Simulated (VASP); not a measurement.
# PIr2 (Fm-3m) in VASP: further runs

PIr2 is run at these levels: PBEsol; tasks: single point.

Everything below comes from runs of VASP 6.6.1. Logs are shortened: lines on timing, memory, paths and dates and some standing lists are left out, and cuts for length are marked.

### Step 1. The cell of the first run

Symmetry: Fm-3m, No. 225, cubic system. The conventional cell has a = 5.512 Å, b = 5.512 Å, c = 5.512 Å, α = 90.00°, β = 90.00°, γ = 90.00°. P (site symmetry m-3m) has 8 Ir at 2.39 Å within 3.2 Å. Within 3.2 Å of Ir (site symmetry -43m) lie 4 P at 2.39 Å and 6 Ir at 2.76 Å.

### Step 2. Single point, PBEsol (13.96 Å³/atom)

The input, INCAR:

```
ALGO     = Normal         # electronic algorithm
EDIFF    = 1E-6           # SCF threshold, eV
ENCUT    = 500            # plane-wave cutoff, eV
GGA      = PS             # functional
GGA_COMPAT= F            
ISIF     = 2              # what is computed and relaxed
ISMEAR   = 0              # smearing method
LASPH    = T              # aspherical terms in the spheres
LCHARG   = F              # write CHGCAR
LREAL    = F              # projectors in reciprocal space
LWAVE    = F              # write WAVECAR
NBANDS   = 18             # bands
NELM     = 120            # most SCF steps
PREC     = Accurate       # precision mode
SIGMA    = 0.05           # smearing width, eV
```

The input, KPOINTS:

```
k-points
0
Gamma
  10 10 10
```

The input, POSCAR:

```
PIr2
1.0
    0.0000000000      2.7560727555      2.7560727555
    2.7560727555      0.0000000000      2.7560727555
    2.7560727555      2.7560727555      0.0000000000
P Ir
1 2
Direct
    0.0000000000      0.0000000000      0.0000000000
    0.2500000000      0.2500000000      0.2500000000
    0.7500000000      0.7500000000      0.7500000000
```

Potentials or basis: VASP PAW PBE potentials, release 64 (P, Ir).

Run with:

```console
cat potpaw_PBE.64/P/POTCAR potpaw_PBE.64/Ir/POTCAR > POTCAR
mpirun -np 1 vasp_std > vasp.out
```

OUTCAR:

```text
EDIFF = 1E-6
   ENCUT = 500
   GGA = PS
   ISIF = 2
   ISMEAR = 0
   LASPH = T
   LREAL = F
   NELM = 120
   PREC = Accurate

 ion  position               nearest neighbor table
   1  0.000  0.000  0.000-   3 2.39   3 2.39   3 2.39   2 2.39   3 2.39   2 2.39   2 2.39   2 2.39

   2  0.250  0.250  0.250-   1 2.39   1 2.39   1 2.39   1 2.39   3 2.76   3 2.76   3 2.76   3 2.76
                             3 2.76   3 2.76
   3  0.750  0.750  0.750-   1 2.39   1 2.39   1 2.39   1 2.39   2 2.76   2 2.76   2 2.76   2 2.76
                             2 2.76   2 2.76

  LATTYP: Found a face centered cubic cell.
 ALAT       =     5.5121455110

  Lattice vectors:

 A1 = (   0.0000000000,   2.7560727555,   2.7560727555)
 A2 = (   2.7560727555,   0.0000000000,   2.7560727555)
 A3 = (   2.7560727555,   2.7560727555,   0.0000000000)

Analysis of symmetry for initial positions (statically):
=====================================================================
 Subroutine PRICEL returns:
 Original cell was already a primitive cell.

 Routine SETGRP: Setting up the symmetry group for a
 face centered cubic supercell.

 Subroutine GETGRP returns: Found 48 space group operations
 (whereof 48 operations were pure point group operations)
 out of a pool of 48 trial point group operations.

The static configuration has the point symmetry O_h .

Analysis of symmetry for dynamics (positions and initial velocities):
=====================================================================
 Subroutine PRICEL returns:
 Original cell was already a primitive cell.

 Routine SETGRP: Setting up the symmetry group for a
 face centered cubic supercell.

 Subroutine GETGRP returns: Found 48 space group operations
 (whereof 48 operations were pure point group operations)
 out of a pool of 48 trial point group operations.

The dynamic configuration has the point symmetry O_h .

 Subroutine INISYM returns: Found 48 space group operations
 (whereof 48 operations are pure point group operations),
 and found     1 'primitive' translations

----------------------------------------------------------------------------------------

                                     Primitive cell

  volume of cell :      41.8699

  direct lattice vectors                    reciprocal lattice vectors
     0.000000000  2.756072755  2.756072755    -0.181417562  0.181417562  0.181417562
     2.756072755  0.000000000  2.756072755     0.181417562 -0.181417562  0.181417562
     2.756072755  2.756072755  0.000000000     0.181417562  0.181417562 -0.181417562

  length of vectors
     3.897675470  3.897675470  3.897675470     0.314224435  0.314224435  0.314224435

  position of ions in fractional coordinates (direct lattice)
     0.000000000  0.000000000  0.000000000
     0.250000000  0.250000000  0.250000000
     0.750000000  0.750000000  0.750000000

  ion indices of the primitive-cell ions
   primitive index   ion index
                 1           1
                 2           2
                 3           3

----------------------------------------------------------------------------------------

 KPOINTS: k-points

Automatic generation of k-mesh.
 Grid dimensions read from file:
 generate k-points for:   10   10   10

 Generating k-lattice:

  Cartesian coordinates                     Fractional coordinates (reciprocal lattice)
    -0.018141756  0.018141756  0.018141756     0.100000000  0.000000000  0.000000000
     0.018141756 -0.018141756  0.018141756     0.000000000  0.100000000  0.000000000
     0.018141756  0.018141756 -0.018141756     0.000000000  0.000000000  0.100000000

  Length of vectors
     0.031422443  0.031422443  0.031422443

  Shift w.r.t. Gamma in fractional coordinates (k-lattice)
     0.000000000  0.000000000  0.000000000

 Subroutine IBZKPT returns following result:
 ===========================================

 Found     47 irreducible k-points:

 Following reciprocal coordinates:
            Coordinates               Weight
  0.000000  0.000000  0.000000      1.000000
  0.100000  0.000000  0.000000      8.000000
  0.200000  0.000000  0.000000      8.000000
  0.300000  0.000000  0.000000      8.000000
  0.400000  0.000000  0.000000      8.000000
  0.500000  0.000000  0.000000      4.000000
[... 16 lines left out ...]
  0.300000  0.300000  0.000000      6.000000
  0.400000  0.300000  0.000000     24.000000
 [... further k-points ...]
   k-points           NKPTS =     47   k-points in BZ     NKDIM =     47   number of bands    NBANDS=     18
   number of dos      NEDOS =    301   number of ions     NIONS =      3
   total plane-waves  NPLWV =  21952
   dimension x,y,z NGX =    28 NGY =   28 NGZ =   28
   dimension x,y,z NGXF=    56 NGYF=   56 NGZF=   56
   ions per type =               1   2
   NGX,Y,Z   is equivalent  to a cutoff of  11.94, 11.94, 11.94 a.u.
   NGXF,Y,Z  is equivalent  to a cutoff of  23.89, 23.89, 23.89 a.u.
 SYSTEM =  unknown system
   PREC   = accura    normal or accurate (medium, high low for compatibility)
   ISTART =      0    job   : 0-new  1-cont  2-samecut
   ICHARG =      2    charge: 1-file 2-atom 10-const
   ISPIN  =      1    spin polarized calculation?
   LNONCOLLINEAR =      F non collinear calculations
   LSORBIT =      F    spin-orbit coupling
   LASPH  =      T    aspherical Exc in radial PAW
   ENCUT  =  500.0 eV  36.75 Ry    6.06 a.u.   7.11  7.11  7.11*2*pi/ulx,y,z
   NELM   =    120;   NELMIN=  2; NELMDL= -5     # of ELM steps
   EDIFF  = 0.1E-05   stopping-criterion for ELM
   LREAL  =      F    real-space projection
   EDIFFG = 0.1E-04   stopping-criterion for IOM
   NSW    =      0    number of steps for IOM
   IBRION =     -1    ionic relax: 0-MD 1-quasi-New 2-CG
   NFREE  =      0    steps in history (QN), initial steepest desc. (CG)
   ISIF   =      2    stress and relaxation
   ISYM   =      2    0-nonsym 1-usesym 2-fastsym
   POTIM  = 0.5000    time-step for ionic-motion
   TEBEG  =    0.0;   TEEND  =   0.0 temperature during run
   PSTRESS=    0.0 pullay stress
   NELECT =      23.0000    total number of electrons
   NUPDOWN=      -1.0000    fix difference up-down
   EMIN   =  10.00;   EMAX   =-10.00  energy-range for DOS
   EFERMI =   0.00;   METHOD = LEGACY
   ISMEAR =     0;   SIGMA  =   0.05  broadening in eV -4-tet -1-fermi 0-gaus
   EFERMI_NEDOS =   21; number of points for ismear=-14 and -15
   IALGO  =     38    algorithm
   IMIX   =      4    mixing-type and parameters
     AMIX     =   0.40;   BMIX     =  1.00
     AMIX_MAG =   1.60;   BMIX_MAG =  1.00
  volume/ion in A,a.u.               =      13.96        94.18
  Fermi-wavevector in a.u.,A,eV,Ry     =   1.340757  2.533664 24.458235  1.797630
  Thomas-Fermi vector in A             =   2.469045
   LORBIT       =      0    0 simple, 1 ext, 2 COOP (PROOUT), +10 PAW based schemes
   GGA     = PS    functional components
   LHFCALC =     F    Hartree Fock is set to
   AEXX    =    0.0000 exact exchange contribution
   IVDW    =     0    specifies the selected vdW correction
   LEPSILON=     F    determine dielectric tensor
   LRPA    =     F    only Hartree local field effects (RPA)
 non-spin polarized calculation
 Gauss-broadening in eV      SIGMA  =   0.05
  energy-cutoff  :      500.00
  volume of cell :       41.87
 maximum number of plane-waves:      1090
   NGX = 15   NGY = 15   NGZ = 15

 number of electron      23.0000000 magnetization

 Free energy of the ion-electron system (eV)
  ---------------------------------------------------
  ext. energy  EPLUGINS =         0.00000000
  ---------------------------------------------------
  free energy    TOTEN  =       -26.70080676 eV

  energy without entropy =      -26.70058216  energy(sigma->0) =      -26.70069446

 E-fermi :  10.0250     XC(G=0): -13.1556

 val. band max:        9.9679597125   @ k =   0.5000   0.5000   0.0000
 cond. band min:      10.0874305820   @ k =   0.4000   0.3000   0.0000
 fundamental gap:      0.1194708694
 Fermi energy:        10.0249790518

 k-point     1 :       0.0000    0.0000    0.0000
  band No.  band energies     occupation
      1      -4.6110      2.00000
      2       2.2900      2.00000
      3       2.2900      2.00000
      4       2.2900      2.00000
      5       3.9409      2.00000
      6       3.9409      2.00000
[... 10 lines left out ...]
     17      15.0288      0.00000
     18      15.0288      0.00000

 k-point     2 :       0.1000    0.0000    0.0000
  band No.  band energies     occupation
      1      -4.4814      2.00000
      2       2.2361      2.00000
      3       2.3771      2.00000
      4       2.3771      2.00000
      5       4.0557      2.00000
      6       4.0557      2.00000
[... 10 lines left out ...]
     17      15.7269      0.00000
     18      15.7269      0.00000

 k-point     3 :       0.2000    0.0000    0.0000
  band No.  band energies     occupation
      1      -4.1213      2.00000
      2       2.1291      2.00000
      3       2.6241      2.00000
      4       2.6241      2.00000
      5       4.3967      2.00000
      6       4.3967      2.00000
[... 10 lines left out ...]
     17      16.8509      0.00000
     18      16.8509      0.00000

 k-point     4 :       0.3000    0.0000    0.0000
  band No.  band energies     occupation
      1      -3.6251      2.00000
      2       2.0661      2.00000
      3       2.9824      2.00000
      4       2.9824      2.00000
      5       4.9493      2.00000
      6       4.9493      2.00000
[... 375 lines left out ...]
      4       3.2751      2.00000
      5       4.7397      2.00000
      6       5.3419      2.00000
[... 10 lines left out ...]
     17      17.3756      0.00000
     18      19.7338      0.00000

 k-point    23 :       0.3000    0.3000    0.0000
  band No.  band energies     occupation
      1      -3.3501      2.00000
      2       1.2097      2.00000
      3       3.7919      2.00000
      4       3.7919      2.00000
      5       4.4978      2.00000
      6       5.1577      2.00000
[... 10 lines left out ...]
     17      18.9820      0.00000
     18      18.9820      0.00000

 k-point    24 :       0.4000    0.3000    0.0000
  band No.  band energies     occupation
      1      -3.0164      2.00000
      2       1.1643      2.00000
      3       4.0167      2.00000
      4       4.1397      2.00000
      5       4.7666      2.00000
      6       5.2698      2.00000
[... 10 lines left out ...]
     17      19.1182      0.00000
     18      19.4005      0.00000

 [... further k-points ...]

------------------------ aborting loop because EDIFF is reached ----------------------------------------

  FORCE on cell =-STRESS in cart. coord.  units (eV):
  Direction    XX          YY          ZZ          XY          YZ          ZX
  --------------------------------------------------------------------------------------
  -------------------------------------------------------------------------------------
  Total        1.2552157      1.2552157      1.2552157      0.0000000      0.0000000      0.0000000
  in kB       48.0315862     48.0315862     48.0315862      0.0000000      0.0000000      0.0000000
  external PRESSURE =      48.0315862 kB  Pullay stress =       0.0000000 kB

 VOLUME and BASIS-vectors are now :
 -----------------------------------------------------------------------------
  energy-cutoff  :      500.00
  volume of cell :       41.87
      direct lattice vectors                 reciprocal lattice vectors
     0.000000000  2.756072755  2.756072755    -0.181417562  0.181417562  0.181417562
     2.756072755  0.000000000  2.756072755     0.181417562 -0.181417562  0.181417562
     2.756072755  2.756072755  0.000000000     0.181417562  0.181417562 -0.181417562

 POSITION                                       TOTAL-FORCE (eV/Angst)
 -----------------------------------------------------------------------------------
      0.00000      0.00000      0.00000         0.000000      0.000000      0.000000
      1.37804      1.37804      1.37804         0.000000      0.000000      0.000000
      4.13411      4.13411      4.13411        -0.000000     -0.000000     -0.000000
 -----------------------------------------------------------------------------------
    total drift:                                0.000000      0.000000     -0.000000

  FREE ENERGIE OF THE ION-ELECTRON SYSTEM (eV)
  ---------------------------------------------------
  free  energy   TOTEN  =       -26.7008067601 eV

  energy  without entropy=      -26.7005821639  energy(sigma->0) =      -26.70069446
```

Wall time 16 s (1 thread of Intel Xeon 8481C, shared host); peak memory 0.18 GiB.

Results:

```
Free energy            : -26.7008 eV
Pressure               : 4.8 GPa
Band gap on the k mesh : zero (an odd number of electrons rules out a gap without spin polarisation)
```

Levels at points of the mesh, in eV from the Fermi level:
| k point | band 10 | band 11 | band 12 | band 13 | band 14 | band 15 |
| --- | --- | --- | --- | --- | --- | --- |
| (0.00, 0.00, 0.00) | 0.46 | 1.66 | 1.66 | 4.51 | 4.51 | 4.51 |
| (0.50, 0.00, 0.00) | -2.67 | -2.67 | -2.56 | 3.89 | 4.50 | 4.50 |
| (0.50, 0.50, 0.00) | -0.92 | -0.92 | -0.06 | 1.51 | 1.77 | 5.52 |

Caveat: the cell stands under pressure; the PAW data sets were made with another functional, which shifts forces and pressure a little; spin-orbit coupling is left out, which moves the levels of the heavy elements.

### Step 3. Single point, PBEsol

This run uses another cell than the first one, of 14.27 Å³/atom.

The input, INCAR:

```
SYSTEM = PIr2
ALGO = Normal
EDIFF = 1E-6
ENCUT = 500
GGA = PS
GGA_COMPAT = .False.
ISIF = 2
ISMEAR = 0
LASPH = .True.
LCHARG = .True.
LELF = .True.
LREAL = .False.
LVHAR = .True.
LWAVE = .False.
NBANDS = 18
NELM = 120
PREC = Accurate
SIGMA = 0.05
```

The input, KPOINTS:

```
k-points
0
Gamma
  10 10 10
  0 0 0
```

The input, POSCAR:

```
PIr2
1.0
    0.0000000000      2.7766944197      2.7766944197
    2.7766944197      0.0000000000      2.7766944197
    2.7766944197      2.7766944197      0.0000000000
P Ir
1 2
Direct
    0.0000000000      0.0000000000      0.0000000000
    0.2500000000      0.2500000000      0.2500000000
    0.7500000000      0.7500000000      0.7500000000
```

Potentials or basis: VASP PAW PBE potentials, release 64 (P, Ir).

Run with:

```console
cat potpaw_PBE.64/P/POTCAR potpaw_PBE.64/Ir/POTCAR > POTCAR
mpirun -np 1 vasp_std > vasp.out
```

Wall time 34 s (1 thread of Intel Xeon 8481C, shared host); peak memory 0.19 GiB.

The run converged. Its results:

```yaml
Free_energy: -26.7085 eV
Pressure: -2.2 GPa
Band_gap_on_the_k_mesh: zero (an odd number of electrons rules out a gap without spin polarisation)
```

Levels at points of the mesh, in eV from the Fermi level:
| k point | band 8 | band 9 | band 10 | band 11 | band 12 | band 13 | band 14 | band 15 | band 16 | band 17 |
| --- | --- | --- | --- | --- | --- | --- | --- | --- | --- | --- |
| (0.00, 0.00, 0.00) | -0.54 | -0.54 | 0.40 | 1.59 | 1.59 | 4.40 | 4.40 | 4.40 | 4.95 | 4.95 |
| (0.50, 0.00, 0.00) | -2.78 | -2.78 | -2.59 | -2.59 | -2.48 | 3.70 | 4.36 | 4.36 | 8.09 | 8.09 |
| (0.50, 0.50, 0.00) | -2.41 | -2.41 | -0.88 | -0.88 | -0.07 | 1.45 | 1.70 | 5.36 | 6.43 | 8.55 |

Caveat: the PAW data sets were made with another functional, which shifts forces and pressure a little; spin-orbit coupling is left out, which moves the levels of the heavy elements.

The gap in the log of VASP goes by the Fermi energy; the results here count the filled bands.